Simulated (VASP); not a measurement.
# Cu3Pd (P4/mmm) in VASP: further runs

The runs below take Cu3Pd through density of states, electric field gradients, with PBE.

Everything below comes from runs of VASP 6.6.1. Logs are shortened: lines on timing, memory, paths and dates and some standing lists are left out, and cuts for length are marked.

## Step 1: The structure

The structure is tetragonal, space group P4/mmm (No. 123). The conventional cell has a = 3.697 Å, b = 3.697 Å, c = 3.659 Å, α = 90.00°, β = 90.00°, γ = 90.00°. Cu (site symmetry mmm) has 8 Cu at 2.60 to 2.61 Å and 4 Pd at 2.60 Å as nearest neighbours. Around Cu (site symmetry 4/mmm) lie 8 Cu at 2.60 Å and 4 Pd at 2.61 Å. Around Pd (site symmetry 4/mmm) lie 12 Cu at 2.60 to 2.61 Å.

## Step 2: Density of states, PBE

Contents of POSCAR:

```
Cu3Pd
1.0
    3.6970000000      0.0000000000      0.0000000000
    0.0000000000      3.6970000000      0.0000000000
    0.0000000000      0.0000000000      3.6590000000
Cu Pd
3 1
Direct
    0.0000000000      0.5000000000      0.5000000000
    0.5000000000      0.0000000000      0.5000000000
    0.5000000000      0.5000000000      0.0000000000
    0.0000000000      0.0000000000      0.0000000000
```

Contents of INCAR.step1:

```
  ALGO = Fast
  EDIFF = 1E-6
  ENCUT = 520
  GGA = PE
  ISIF = 2
  ISMEAR = -1
  LASPH = True
  LCHARG = True
  LMAXMIX = 4
  LREAL = False
  LWAVE = False
  NBANDS = 30
  NELM = 100
  PREC = Accurate
  SIGMA = 0.08
```

Contents of KPOINTS.step1:

```
k-points
0
Gamma
  9 9 9
```

Contents of INCAR.step2:

```
  ALGO = Fast
  EDIFF = 1E-6
  ENCUT = 520
  GGA = PE
  ICHARG = 11
  ISIF = 2
  ISMEAR = -5
  LASPH = True
  LCHARG = False
  LMAXMIX = 4
  LORBIT = 11
  LREAL = False
  LWAVE = False
  NEDOS = 2001
  NELM = 100
  PREC = Accurate
  SIGMA = 0.08
```

Contents of KPOINTS.step2:

```
k-points
0
Gamma
  14 14 14
```

Potentials or basis: VASP PAW PBE potentials, release 64 (Cu, Pd).

Command:

```sh
$ cat potpaw_PBE.64/Cu/POTCAR potpaw_PBE.64/Pd/POTCAR > POTCAR
$ cp INCAR.step1 INCAR
$ cp KPOINTS.step1 KPOINTS
$ mpirun -np 1 vasp_std > vasp.out
$ cp INCAR.step2 INCAR
$ cp KPOINTS.step2 KPOINTS
$ mpirun -np 1 vasp_std > vasp.out
```

OUTCAR:

```text
EDIFF = 1E-6
   ENCUT = 520
   GGA = PE
   ICHARG = 11
   ISIF = 2
   ISMEAR = -5
   LASPH = True
   LORBIT = 11
   LREAL = False
   NELM = 100
   PREC = Accurate

 ion  position               nearest neighbor table
   1  0.000  0.500  0.500-   3 2.60   4 2.60   3 2.60   4 2.60   4 2.60   4 2.60   3 2.60   3 2.60
                             2 2.61   2 2.61   2 2.61   2 2.61
   2  0.500  0.000  0.500-   3 2.60   4 2.60   3 2.60   4 2.60   3 2.60   3 2.60   4 2.60   4 2.60
                             1 2.61   1 2.61   1 2.61   1 2.61
   3  0.500  0.500  0.000-   1 2.60   2 2.60   1 2.60   2 2.60   2 2.60   2 2.60   1 2.60   1 2.60
                             4 2.61   4 2.61   4 2.61   4 2.61
   4  0.000  0.000  0.000-   1 2.60   2 2.60   1 2.60   2 2.60   1 2.60   1 2.60   2 2.60   2 2.60
                             3 2.61   3 2.61   3 2.61   3 2.61

  LATTYP: Found a simple tetragonal cell.
 ALAT       =     3.6970000000
 C/A-ratio  =     0.9897213957

  Lattice vectors:

 A1 = (   3.6970000000,   0.0000000000,   0.0000000000)
 A2 = (   0.0000000000,   3.6970000000,   0.0000000000)
 A3 = (   0.0000000000,   0.0000000000,   3.6590000000)

Analysis of symmetry for initial positions (statically):
=====================================================================
 Subroutine PRICEL returns:
 Original cell was already a primitive cell.

 Routine SETGRP: Setting up the symmetry group for a
 simple tetragonal supercell.

 Subroutine GETGRP returns: Found 16 space group operations
 (whereof 16 operations were pure point group operations)
 out of a pool of 16 trial point group operations.

The static configuration has the point symmetry D_4h.

Analysis of symmetry for dynamics (positions and initial velocities):
=====================================================================
 Subroutine PRICEL returns:
 Original cell was already a primitive cell.

 Routine SETGRP: Setting up the symmetry group for a
 simple tetragonal supercell.

 Subroutine GETGRP returns: Found 16 space group operations
 (whereof 16 operations were pure point group operations)
 out of a pool of 16 trial point group operations.

The dynamic configuration has the point symmetry D_4h.

 Subroutine INISYM returns: Found 16 space group operations
 (whereof 16 operations are pure point group operations),
 and found     1 'primitive' translations

----------------------------------------------------------------------------------------

                                     Primitive cell

  volume of cell :      50.0105

  direct lattice vectors                    reciprocal lattice vectors
     3.697000000  0.000000000  0.000000000     0.270489586  0.000000000  0.000000000
     0.000000000  3.697000000  0.000000000     0.000000000  0.270489586  0.000000000
     0.000000000  0.000000000  3.659000000     0.000000000  0.000000000  0.273298715

  length of vectors
     3.697000000  3.697000000  3.659000000     0.270489586  0.270489586  0.273298715

  position of ions in fractional coordinates (direct lattice)
     0.000000000  0.500000000  0.500000000
     0.500000000  0.000000000  0.500000000
     0.500000000  0.500000000  0.000000000
     0.000000000  0.000000000  0.000000000

  ion indices of the primitive-cell ions
   primitive index   ion index
                 1           1
                 2           2
                 3           3
                 4           4

----------------------------------------------------------------------------------------

 KPOINTS: k-points

Automatic generation of k-mesh.
 Grid dimensions read from file:
 generate k-points for:   14   14   14

 Generating k-lattice:

  Cartesian coordinates                     Fractional coordinates (reciprocal lattice)
     0.019320685  0.000000000  0.000000000     0.071428571  0.000000000  0.000000000
     0.000000000  0.019320685  0.000000000     0.000000000  0.071428571  0.000000000
     0.000000000  0.000000000  0.019521337     0.000000000  0.000000000  0.071428571

  Length of vectors
     0.019320685  0.019320685  0.019521337

  Shift w.r.t. Gamma in fractional coordinates (k-lattice)
     0.000000000  0.000000000  0.000000000

 TETIRR: Found   4116 inequivalent tetrahedra from    16464

 Subroutine IBZKPT returns following result:
 ===========================================

 Found    288 irreducible k-points:

 Following reciprocal coordinates:
            Coordinates               Weight
  0.000000  0.000000  0.000000      1.000000
  0.071429  0.000000  0.000000      4.000000
  0.142857  0.000000  0.000000      4.000000
  0.214286  0.000000  0.000000      4.000000
  0.285714  0.000000  0.000000      4.000000
  0.357143  0.000000  0.000000      4.000000
[... 16 lines left out ...]
  0.285714  0.214286  0.000000      8.000000
  0.357143  0.214286  0.000000      8.000000
 [... further k-points ...]
   k-points           NKPTS =    288   k-points in BZ     NKDIM =    288   number of bands    NBANDS=     25
   number of dos      NEDOS =   2001   number of ions     NIONS =      4
   total plane-waves  NPLWV =  21952
   dimension x,y,z NGX =    28 NGY =   28 NGZ =   28
   dimension x,y,z NGXF=    56 NGYF=   56 NGZF=   56
   ions per type =               3   1
   NGX,Y,Z   is equivalent  to a cutoff of  12.59, 12.59, 12.72 a.u.
   NGXF,Y,Z  is equivalent  to a cutoff of  25.18, 25.18, 25.44 a.u.
 SYSTEM =  unknown system
   PREC   = accura    normal or accurate (medium, high low for compatibility)
   ISTART =      0    job   : 0-new  1-cont  2-samecut
   ICHARG =     11    charge: 1-file 2-atom 10-const
   ISPIN  =      1    spin polarized calculation?
   LNONCOLLINEAR =      F non collinear calculations
   LSORBIT =      F    spin-orbit coupling
   LASPH  =      T    aspherical Exc in radial PAW
   ENCUT  =  520.0 eV  38.22 Ry    6.18 a.u.   6.87  6.87  6.80*2*pi/ulx,y,z
   NELM   =    100;   NELMIN=  2; NELMDL=  0     # of ELM steps
   EDIFF  = 0.1E-05   stopping-criterion for ELM
   LREAL  =      F    real-space projection
   EDIFFG = 0.1E-04   stopping-criterion for IOM
   NSW    =      0    number of steps for IOM
   IBRION =     -1    ionic relax: 0-MD 1-quasi-New 2-CG
   NFREE  =      0    steps in history (QN), initial steepest desc. (CG)
   ISIF   =      2    stress and relaxation
   ISYM   =      2    0-nonsym 1-usesym 2-fastsym
   POTIM  = 0.5000    time-step for ionic-motion
   TEBEG  =    0.0;   TEEND  =   0.0 temperature during run
   PSTRESS=    0.0 pullay stress
   NELECT =      43.0000    total number of electrons
   NUPDOWN=      -1.0000    fix difference up-down
   EMIN   =  10.00;   EMAX   =-10.00  energy-range for DOS
   EFERMI =   0.00;   METHOD = LEGACY
   ISMEAR =    -5;   SIGMA  =   0.08  broadening in eV -4-tet -1-fermi 0-gaus
   EFERMI_NEDOS =   21; number of points for ismear=-14 and -15
   IALGO  =     68    algorithm
   IMIX   =      4    mixing-type and parameters
     AMIX     =   0.40;   BMIX     =  1.00
     AMIX_MAG =   1.60;   BMIX_MAG =  1.00
  volume/ion in A,a.u.               =      12.50        84.37
  Fermi-wavevector in a.u.,A,eV,Ry     =   1.556720  2.941775 32.972054  2.423378
  Thomas-Fermi vector in A             =   2.660475
   LORBIT       =     11    0 simple, 1 ext, 2 COOP (PROOUT), +10 PAW based schemes
   GGA     = PE    functional components
   LHFCALC =     F    Hartree Fock is set to
   AEXX    =    0.0000 exact exchange contribution
   IVDW    =     0    specifies the selected vdW correction
   LEPSILON=     F    determine dielectric tensor
   LRPA    =     F    only Hartree local field effects (RPA)
 non-spin polarized calculation
 RMM-DIIS sequential band-by-band and
 Fermi weights with tetrahedron method with Bloechl corrections
  energy-cutoff  :      520.00
  volume of cell :       50.01
 maximum number of plane-waves:      1368
 NGX is ok and might be reduce to    28

 number of electron      43.0000094 magnetization

 Free energy of the ion-electron system (eV)
  ---------------------------------------------------
  ext. energy  EPLUGINS =         0.00000000
  ---------------------------------------------------
  free energy    TOTEN  =       -16.78410072 eV

  energy without entropy =      -16.78410072  energy(sigma->0) =      -16.78410072

 E-fermi :   8.1222     XC(G=0): -12.8655

 val. band max:        8.1922846111   @ k =   0.5000   0.0000   0.5000
 cond. band min:       8.0302840989   @ k =   0.5000   0.5000   0.5000
 fundamental gap:     -0.1620005122
 Fermi energy:         8.1222431369

 k-point     1 :       0.0000    0.0000    0.0000
  band No.  band energies     occupation
      1      -0.4777      2.00000
      2       2.9963      2.00000
      3       3.0016      2.00000
      4       3.7348      2.00000
      5       3.7403      2.00000
      6       3.7403      2.00000
[... 17 lines left out ...]
     24      10.4000      0.00000
     25      16.3940      0.00000

 k-point     2 :       0.0714    0.0000    0.0000
  band No.  band energies     occupation
      1      -0.4159      2.00000
      2       3.0227      2.00000
      3       3.0304      2.00000
      4       3.7558      2.00000
      5       3.7581      2.00000
      6       3.7622      2.00000
[... 17 lines left out ...]
     24      10.5971      0.00000
     25      16.4158      0.00000

 k-point     3 :       0.1429    0.0000    0.0000
  band No.  band energies     occupation
      1      -0.2317      2.00000
      2       3.0906      2.00000
      3       3.1153      2.00000
      4       3.8104      2.00000
      5       3.8187      2.00000
      6       3.8276      2.00000
[... 552 lines left out ...]
 k-point    23 :       0.2857    0.2143    0.0000
  band No.  band energies     occupation
      1       0.9809      2.00000
      2       3.4663      2.00000
      3       3.6150      2.00000
      4       4.1107      2.00000
      5       4.1574      2.00000
      6       4.2596      2.00000
[... 17 lines left out ...]
     24      13.5469      0.00000
     25      14.7316      0.00000

 k-point    24 :       0.3571    0.2143    0.0000
  band No.  band energies     occupation
      1       1.4550      2.00000
      2       3.3570      2.00000
      3       3.7919      2.00000
      4       4.2272      2.00000
      5       4.2603      2.00000
      6       4.4117      2.00000
[... 17 lines left out ...]
     24      13.7744      0.00000
     25      14.3350      0.00000

 [... further k-points ...]
[... 5 lines left out ...]
  --------------------------------------------------------------------------------------
  -------------------------------------------------------------------------------------
  Total        1.7702003      1.7702003      1.9516084      0.0000000      0.0000000      0.0000000
  in kB       56.7115702     56.7115702     62.5233098      0.0000000      0.0000000      0.0000000
  external PRESSURE =      58.6488167 kB  Pullay stress =       0.0000000 kB

 VOLUME and BASIS-vectors are now :
 -----------------------------------------------------------------------------
  energy-cutoff  :      520.00
  volume of cell :       50.01
      direct lattice vectors                 reciprocal lattice vectors
     3.697000000  0.000000000  0.000000000     0.270489586  0.000000000  0.000000000
     0.000000000  3.697000000  0.000000000     0.000000000  0.270489586  0.000000000
     0.000000000  0.000000000  3.659000000     0.000000000  0.000000000  0.273298715

 POSITION                                       TOTAL-FORCE (eV/Angst)
 -----------------------------------------------------------------------------------
      0.00000      1.84850      1.82950         0.000000      0.000000      0.000000
      1.84850      0.00000      1.82950         0.000000      0.000000      0.000000
      1.84850      1.84850      0.00000         0.000000      0.000000      0.000000
      0.00000      0.00000      0.00000         0.000000      0.000000      0.000000
 -----------------------------------------------------------------------------------
    total drift:                                0.000000      0.000000      0.000000

  FREE ENERGIE OF THE ION-ELECTRON SYSTEM (eV)
  ---------------------------------------------------
  free  energy   TOTEN  =       -16.7841007182 eV

  energy  without entropy=      -16.7841007182  energy(sigma->0) =      -16.78410072

 total charge

# of ion       s       p       d       tot
------------------------------------------
    1        0.439   0.359   9.190   9.988
    2        0.439   0.359   9.190   9.988
    3        0.438   0.359   9.187   9.984
    4        0.514   0.521   8.571   9.606
--------------------------------------------------
tot          1.830   1.598  36.138  39.566
```

It took 3.1 min on 1 thread of Intel Xeon Platinum 8559C (Emerald Rapids), shared host; peak memory 0.42 GiB.

Results:

```
Valence electrons inside the program's atomic spheres : Cu 9.99, 9.98; Pd 9.61
```

States per cell in windows of 0.5 eV (zero at the Fermi level; states under -8 eV left out):
| from (eV) | total | Cu3_d | Cu1_d | Cu2_d | Pd4_d | Pd4_p | Cu1_p |
| --- | --- | --- | --- | --- | --- | --- | --- |
| -8.0 | 0.14 | 0.00 | 0.00 | 0.00 | 0.00 | 0.00 | 0.00 |
| -7.5 | 0.21 | 0.00 | 0.00 | 0.00 | 0.00 | 0.01 | 0.00 |
| -7.0 | 0.25 | 0.00 | 0.00 | 0.00 | 0.01 | 0.01 | 0.01 |
| -6.5 | 0.33 | 0.00 | 0.00 | 0.00 | 0.02 | 0.02 | 0.01 |
| -6.0 | 0.49 | 0.01 | 0.01 | 0.01 | 0.05 | 0.02 | 0.01 |
| -5.5 | 1.06 | 0.06 | 0.06 | 0.06 | 0.27 | 0.03 | 0.02 |
| -5.0 | 2.19 | 0.21 | 0.22 | 0.22 | 0.73 | 0.04 | 0.03 |
| -4.5 | 2.40 | 0.36 | 0.37 | 0.37 | 0.79 | 0.03 | 0.02 |
| -4.0 | 4.45 | 0.76 | 0.76 | 0.76 | 1.36 | 0.04 | 0.06 |
| -3.5 | 3.47 | 0.75 | 0.74 | 0.74 | 0.71 | 0.05 | 0.04 |
| -3.0 | 6.63 | 1.75 | 1.70 | 1.70 | 0.72 | 0.10 | 0.05 |
| -2.5 | 6.32 | 1.74 | 1.75 | 1.75 | 0.55 | 0.06 | 0.04 |
| -2.0 | 5.05 | 1.40 | 1.38 | 1.38 | 0.62 | 0.02 | 0.02 |
| -1.5 | 6.00 | 1.41 | 1.45 | 1.45 | 1.49 | 0.02 | 0.01 |
| -1.0 | 2.90 | 0.57 | 0.58 | 0.58 | 0.97 | 0.03 | 0.01 |
| -0.5 | 0.98 | 0.14 | 0.16 | 0.16 | 0.23 | 0.05 | 0.02 |
| 0.0 | 0.55 | 0.07 | 0.07 | 0.07 | 0.09 | 0.05 | 0.02 |
| 0.5 | 0.35 | 0.03 | 0.03 | 0.03 | 0.06 | 0.03 | 0.02 |
| 1.0 | 0.54 | 0.04 | 0.04 | 0.04 | 0.12 | 0.04 | 0.03 |
| 1.5 | 0.57 | 0.04 | 0.04 | 0.04 | 0.12 | 0.04 | 0.04 |
| 2.0 | 0.57 | 0.04 | 0.04 | 0.04 | 0.10 | 0.05 | 0.04 |
| 2.5 | 0.54 | 0.03 | 0.03 | 0.03 | 0.08 | 0.05 | 0.04 |
| 3.0 | 0.45 | 0.03 | 0.03 | 0.03 | 0.06 | 0.05 | 0.04 |
| 3.5 | 0.39 | 0.02 | 0.02 | 0.02 | 0.05 | 0.05 | 0.03 |
| 4.0 | 0.35 | 0.02 | 0.02 | 0.02 | 0.04 | 0.04 | 0.03 |
| 4.5 | 0.31 | 0.02 | 0.02 | 0.02 | 0.03 | 0.04 | 0.03 |
| 5.0 | 0.43 | 0.02 | 0.02 | 0.02 | 0.06 | 0.03 | 0.02 |
| 5.5 | 0.41 | 0.02 | 0.02 | 0.02 | 0.05 | 0.02 | 0.02 |
| 6.0 | 0.43 | 0.02 | 0.02 | 0.02 | 0.05 | 0.03 | 0.03 |
| 6.5 | 0.32 | 0.01 | 0.01 | 0.01 | 0.03 | 0.03 | 0.03 |
| 7.0 | 0.23 | 0.01 | 0.01 | 0.01 | 0.02 | 0.02 | 0.02 |
| 7.5 | 0.18 | 0.01 | 0.01 | 0.01 | 0.01 | 0.01 | 0.02 |

Caveat: tetrahedron occupations give inexact forces and stress in metals.

[end of part 1 of 2]
